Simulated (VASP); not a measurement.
# Na3Hg (R-3m) in VASP: further runs

The runs below take Na3Hg through single point, relaxation of cell and atoms, with PBEsol.

Program: VASP 6.6.1. These are calculated values, not measurements. Logs are shortened: lines on timing, memory, paths and dates and some standing lists are left out, and cuts for length are marked.

### Step 1. The cell of the first run

Symmetry: R-3m, No. 166, trigonal system. The conventional cell has a = 5.376 Å, b = 5.376 Å, c = 13.203 Å, α = 90.00°, β = 90.00°, γ = 120.00°. Na (site symmetry -3m) has 8 Na at 3.29 to 3.30 Å and 6 Hg at 3.80 Å within 4.3 Å. Na (site symmetry 3m) has 4 Hg at 3.29 to 3.31 Å and 10 Na at 3.29 to 3.81 Å within 4.3 Å. Hg (site symmetry -3m) has 14 Na at 3.29 to 3.80 Å within 4.3 Å.

### Step 2. Single point, PBEsol

File INCAR:

```
ALGO = Normal ; EDIFF = 1E-6
ENCUT = 520 ; GGA = PS
ISIF = 2 ; ISMEAR = -1
LASPH = True ; LCHARG = False
LREAL = False ; LWAVE = False
NBANDS = 24 ; NELM = 100
PREC = Accurate ; SIGMA = 0.02
```

File KPOINTS:

```
k-points
0
Gamma
  5 5 5
```

File POSCAR:

```
Na3Hg
1.0
    2.6879189207      1.5518708791      4.4008639412
   -2.6879189207      1.5518708791      4.4008639412
    0.0000000000     -3.1037412582      4.4008641175
Na Hg
3 1
Direct
    0.5000000000      0.5000000000      0.5000000000
    0.2503660000      0.2503660000      0.2503660000
    0.7496340000      0.7496340000      0.7496340000
    0.0000000000      0.0000000000      0.0000000000
```

Potentials or basis: VASP PAW PBE potentials, release 64 (Na_pv, Hg).

Started as:

```
> cat potpaw_PBE.64/Na_pv/POTCAR potpaw_PBE.64/Hg/POTCAR > POTCAR
> mpirun -np 1 vasp_std > vasp.out
```

OUTCAR:

```text
EDIFF = 1E-6
   ENCUT = 520
   GGA = PS
   ISIF = 2
   ISMEAR = -1
   LASPH = True
   LREAL = False
   NELM = 100
   PREC = Accurate

 ion  position               nearest neighbor table
   1  0.500  0.500  0.500-
   2  0.250  0.250  0.250-   4 3.29   4 3.29   4 3.29   4 3.31
   3  0.750  0.750  0.750-   4 3.29   4 3.29   4 3.29   4 3.31
   4  0.000  0.000  0.000-   3 3.29   3 3.29   2 3.29   2 3.29   3 3.29   2 3.29   3 3.31   2 3.31

  LATTYP: Found a trigonal (rhomboedric) cell.
 ALAT       =     5.3852404569
 COS(alpha) =     0.5017444731

  Lattice vectors:

 A1 = (   2.6879189207,   1.5518708791,   4.4008639412)
 A2 = (  -2.6879189207,   1.5518708791,   4.4008639412)
 A3 = (   0.0000000000,  -3.1037412582,   4.4008641175)

Analysis of symmetry for initial positions (statically):
=====================================================================
 Subroutine PRICEL returns:
 Original cell was already a primitive cell.

 Routine SETGRP: Setting up the symmetry group for a
 trigonal (rhombohedral) supercell.

 Subroutine GETGRP returns: Found 12 space group operations
 (whereof 12 operations were pure point group operations)
 out of a pool of 12 trial point group operations.

The static configuration has the point symmetry D_3d.

Analysis of symmetry for dynamics (positions and initial velocities):
=====================================================================
 Subroutine PRICEL returns:
 Original cell was already a primitive cell.

 Routine SETGRP: Setting up the symmetry group for a
 trigonal (rhombohedral) supercell.

 Subroutine GETGRP returns: Found 12 space group operations
 (whereof 12 operations were pure point group operations)
 out of a pool of 12 trial point group operations.

The dynamic configuration has the point symmetry D_3d.

 Subroutine INISYM returns: Found 12 space group operations
 (whereof 12 operations are pure point group operations),
 and found     1 'primitive' translations

----------------------------------------------------------------------------------------

                                     Primitive cell

  volume of cell :     110.1440

  direct lattice vectors                    reciprocal lattice vectors
[... 75 lines left out ...]
 SYSTEM =  unknown system
   PREC   = accura    normal or accurate (medium, high low for compatibility)
   ISTART =      0    job   : 0-new  1-cont  2-samecut
   ICHARG =      2    charge: 1-file 2-atom 10-const
   ISPIN  =      1    spin polarized calculation?
   LNONCOLLINEAR =      F non collinear calculations
   LSORBIT =      F    spin-orbit coupling
   LASPH  =      T    aspherical Exc in radial PAW
   ENCUT  =  520.0 eV  38.22 Ry    6.18 a.u.  10.01 10.01 10.01*2*pi/ulx,y,z
   NELM   =    100;   NELMIN=  2; NELMDL= -5     # of ELM steps
   EDIFF  = 0.1E-05   stopping-criterion for ELM
   LREAL  =      F    real-space projection
   EDIFFG = 0.1E-04   stopping-criterion for IOM
   NSW    =      0    number of steps for IOM
[... 5 lines left out ...]
   TEBEG  =    0.0;   TEEND  =   0.0 temperature during run
   PSTRESS=    0.0 pullay stress
   NELECT =      33.0000    total number of electrons
   NUPDOWN=      -1.0000    fix difference up-down
   EMIN   =  10.00;   EMAX   =-10.00  energy-range for DOS
   EFERMI =   0.00;   METHOD = LEGACY
   ISMEAR =    -1;   SIGMA  =   0.02  broadening in eV -4-tet -1-fermi 0-gaus
   EFERMI_NEDOS =   21; number of points for ismear=-14 and -15
   IALGO  =     38    algorithm
   IMIX   =      4    mixing-type and parameters
     AMIX     =   0.40;   BMIX     =  1.00
     AMIX_MAG =   1.60;   BMIX_MAG =  1.00
  volume/ion in A,a.u.               =      27.54       185.82
  Fermi-wavevector in a.u.,A,eV,Ry     =   1.095450  2.070100 16.327133  1.200010
  Thomas-Fermi vector in A             =   2.231774
   LORBIT       =      0    0 simple, 1 ext, 2 COOP (PROOUT), +10 PAW based schemes
   GGA     = PS    functional components
   LHFCALC =     F    Hartree Fock is set to
   AEXX    =    0.0000 exact exchange contribution
   IVDW    =     0    specifies the selected vdW correction
   LEPSILON=     F    determine dielectric tensor
   LRPA    =     F    only Hartree local field effects (RPA)
 non-spin polarized calculation
  energy-cutoff  :      520.00
  volume of cell :      110.14
 maximum number of plane-waves:      2986
   NGX = 21   NGY = 21   NGZ = 21

 number of electron      32.9999983 magnetization

 Free energy of the ion-electron system (eV)
  ---------------------------------------------------
  ext. energy  EPLUGINS =         0.00000000
  ---------------------------------------------------
  free energy    TOTEN  =        -5.26551533 eV

  energy without entropy =       -5.25823131  energy(sigma->0) =       -5.26187332

 E-fermi :   1.2843     XC(G=0):  -8.0379

 val. band max:        1.2246857299   @ k =  -0.4000   0.4000   0.4000
 cond. band min:       1.2911831614   @ k =  -0.2000   0.4000   0.2000
 fundamental gap:      0.0664974315
 Fermi energy:         1.2843021901

 k-point     1 :       0.0000    0.0000    0.0000
  band No.  band energies     occupation
      1     -23.4905      2.00000
      2     -23.4905      2.00000
      3     -23.4905      2.00000
      4     -23.1128      2.00000
      5     -23.1127      2.00000
      6     -23.1127      2.00000
[... 502 lines left out ...]
     23       7.4694      0.00000
     24       7.4837      0.00000

------------------------ aborting loop because EDIFF is reached ----------------------------------------

  FORCE on cell =-STRESS in cart. coord.  units (eV):
  Direction    XX          YY          ZZ          XY          YZ          ZX
  --------------------------------------------------------------------------------------
  -------------------------------------------------------------------------------------
  Total       -0.0131219     -0.0131219     -0.0420876      0.0000000     -0.0000000      0.0000000
  in kB       -0.1908741     -0.1908741     -0.6122142      0.0000000     -0.0000000      0.0000000
  external PRESSURE =      -0.3313208 kB  Pullay stress =       0.0000000 kB

 VOLUME and BASIS-vectors are now :
 -----------------------------------------------------------------------------
  energy-cutoff  :      520.00
  volume of cell :      110.14
      direct lattice vectors                 reciprocal lattice vectors
     2.687918921  1.551870879  4.400863941     0.186017516  0.107397266  0.075742699
    -2.687918921  1.551870879  4.400863941    -0.186017516  0.107397266  0.075742699
     0.000000000 -3.103741258  4.400864118     0.000000000 -0.214794523  0.075742711

 POSITION                                       TOTAL-FORCE (eV/Angst)
 -----------------------------------------------------------------------------------
      0.00000      0.00000      6.60130        -0.000000      0.000000      0.000000
      0.00000      0.00000      3.30548         0.000000     -0.000000     -0.006006
      0.00000      0.00000      9.89711         0.000000      0.000000      0.006006
      0.00000      0.00000      0.00000         0.000000     -0.000000      0.000000
 -----------------------------------------------------------------------------------
    total drift:                                0.000000      0.000000     -0.000000

  FREE ENERGIE OF THE ION-ELECTRON SYSTEM (eV)
  ---------------------------------------------------
  free  energy   TOTEN  =        -5.2655153284 eV

  energy  without entropy=       -5.2582313126  energy(sigma->0) =       -5.26187332
```

stdout:

```text
POSCAR found type information on POSCAR NaHg
 POSCAR found :  2 types and       4 ions
 scaLAPACK will be used
 -----------------------------------------------------------------------------
|                                                                             |
|                                                                             |
|     You enforced a specific xc type in the INCAR file but a different       |
|     I HOPE YOU KNOW WHAT YOU ARE DOING!                                     |
|                                                                             |
 -----------------------------------------------------------------------------

 LDA part: xc-table for (Slater+PW92), standard interpolation
 POSCAR, INCAR and KPOINTS ok, starting setup
 FFT: planning ... GRIDC
 FFT: planning ... GRID_SOFT
 FFT: planning ... GRID
 WAVECAR not read
 entering main loop
```

Run time: 44 s. Hardware: 1 thread of Intel Xeon Platinum 8259CL at 2.50GHz (Skylake/Cascade Lake), shared host; peak memory 0.25 GiB.

Results:

- Free energy: -5.2655 eV
- Pressure: 0.0 GPa
- Largest force: 0.006 eV/Å
- Band gap on the k mesh: zero (an odd number of electrons rules out a gap without spin polarisation)

Forces in eV/Å, atoms in the order of the input:
```
Na   0.000  0.000  0.000
Na   0.000  0.000 -0.006
Na   0.000  0.000  0.006
Hg   0.000  0.000  0.000
```

Levels at points of the mesh, in eV from the Fermi level:
| k point | band 13 | band 14 | band 15 | band 16 | band 17 | band 18 | band 19 | band 20 |
| --- | --- | --- | --- | --- | --- | --- | --- | --- |
| (0.00, 0.00, 0.00) | -6.90 | -6.90 | -5.76 | 1.85 | 2.12 | 2.14 | 2.14 | 4.07 |

Caveat: the PAW data sets were made with another functional, which shifts forces and pressure a little; spin-orbit coupling is left out, which moves the levels of the heavy elements.

### Step 3. Relaxation of cell and atoms, PBEsol

File INCAR:

```
SYSTEM = Na3Hg
  PREC = Accurate
  ENCUT = 600
  EDIFF = 1E-7
  ISMEAR = -1
  SIGMA = 0.02
  LREAL = .False.
  LASPH = .True.
  NELM = 100
  ALGO = Normal
  ISIF = 3
  LWAVE = .False.
  LCHARG = .False.
  GGA = PS
  IBRION = 2
  NSW = 80
  EDIFFG = -0.02
```

File KPOINTS:

```
regular mesh
0
Gamma
  5 5 5
  0 0 0
```

File POSCAR:

```
Na3Hg
1.0
    2.6879190000      1.5518710000      4.4008640000
   -2.6879190000      1.5518710000      4.4008640000
    0.0000000000     -3.1037410000      4.4008640000
Na Hg
3 1
Direct
    0.5000000000      0.5000000000      0.5000000000
    0.2503660000      0.2503660000      0.2503660000
    0.7496340000      0.7496340000      0.7496340000
    0.0000000000      0.0000000000      0.0000000000
```

Potentials or basis: VASP PAW PBE potentials, release 64 (Na_pv, Hg).

Started as:

```
> cat potpaw_PBE.64/Na_pv/POTCAR potpaw_PBE.64/Hg/POTCAR > POTCAR
> mpirun -np 1 vasp_std > vasp.out
```

It took 59 s on 1 thread of Intel Xeon Platinum 8259CL at 2.50GHz (Skylake/Cascade Lake), shared host; peak memory 0.33 GiB.

Results (log left out):

```
Free energy                  : -5.2656 eV
Pressure after relaxing      : 0.0 GPa
Largest force after relaxing : 0.006 eV/Å
Band gap on the k mesh       : zero (an odd number of electrons rules out a gap without spin polarisation)
```

Forces in eV/Å, atoms in the order of the input:
```
Na   0.000  0.000  0.000
Na   0.000  0.000 -0.006
Na   0.000  0.000  0.006
Hg   0.000  0.000  0.000
```

Final structure:
```cif
data_structure
_symmetry_space_group_name_H-M 'P 1'
_symmetry_Int_Tables_number 1
_cell_length_a 5.3852
_cell_length_b 5.3852
_cell_length_c 5.3852
_cell_angle_alpha 59.885
_cell_angle_beta 59.885
_cell_angle_gamma 59.885
_cell_volume 110.14
loop_
_atom_site_label
_atom_site_type_symbol
_atom_site_fract_x
_atom_site_fract_y
_atom_site_fract_z
_atom_site_occupancy
Na1 Na 0.50000 0.50000 0.50000 1
Na2 Na 0.25037 0.25037 0.25037 1
Na3 Na 0.74963 0.74963 0.74963 1
Hg1 Hg 0.00000 0.00000 0.00000 1
```

Levels at points of the mesh, in eV from the Fermi level:
```
           k point  band 14  band 15  band 16  band 17  band 18  band 19
(0.00, 0.00, 0.00)    -6.90    -5.76     1.85     2.12     2.14     2.14
```

Caveat: the relaxation stopped at its first step, so nothing moved; the PAW data sets were made with another functional, which shifts forces and pressure a little; spin-orbit coupling is left out, which moves the levels of the heavy elements.

The gap in the log of VASP goes by the Fermi energy; the results here count the filled bands.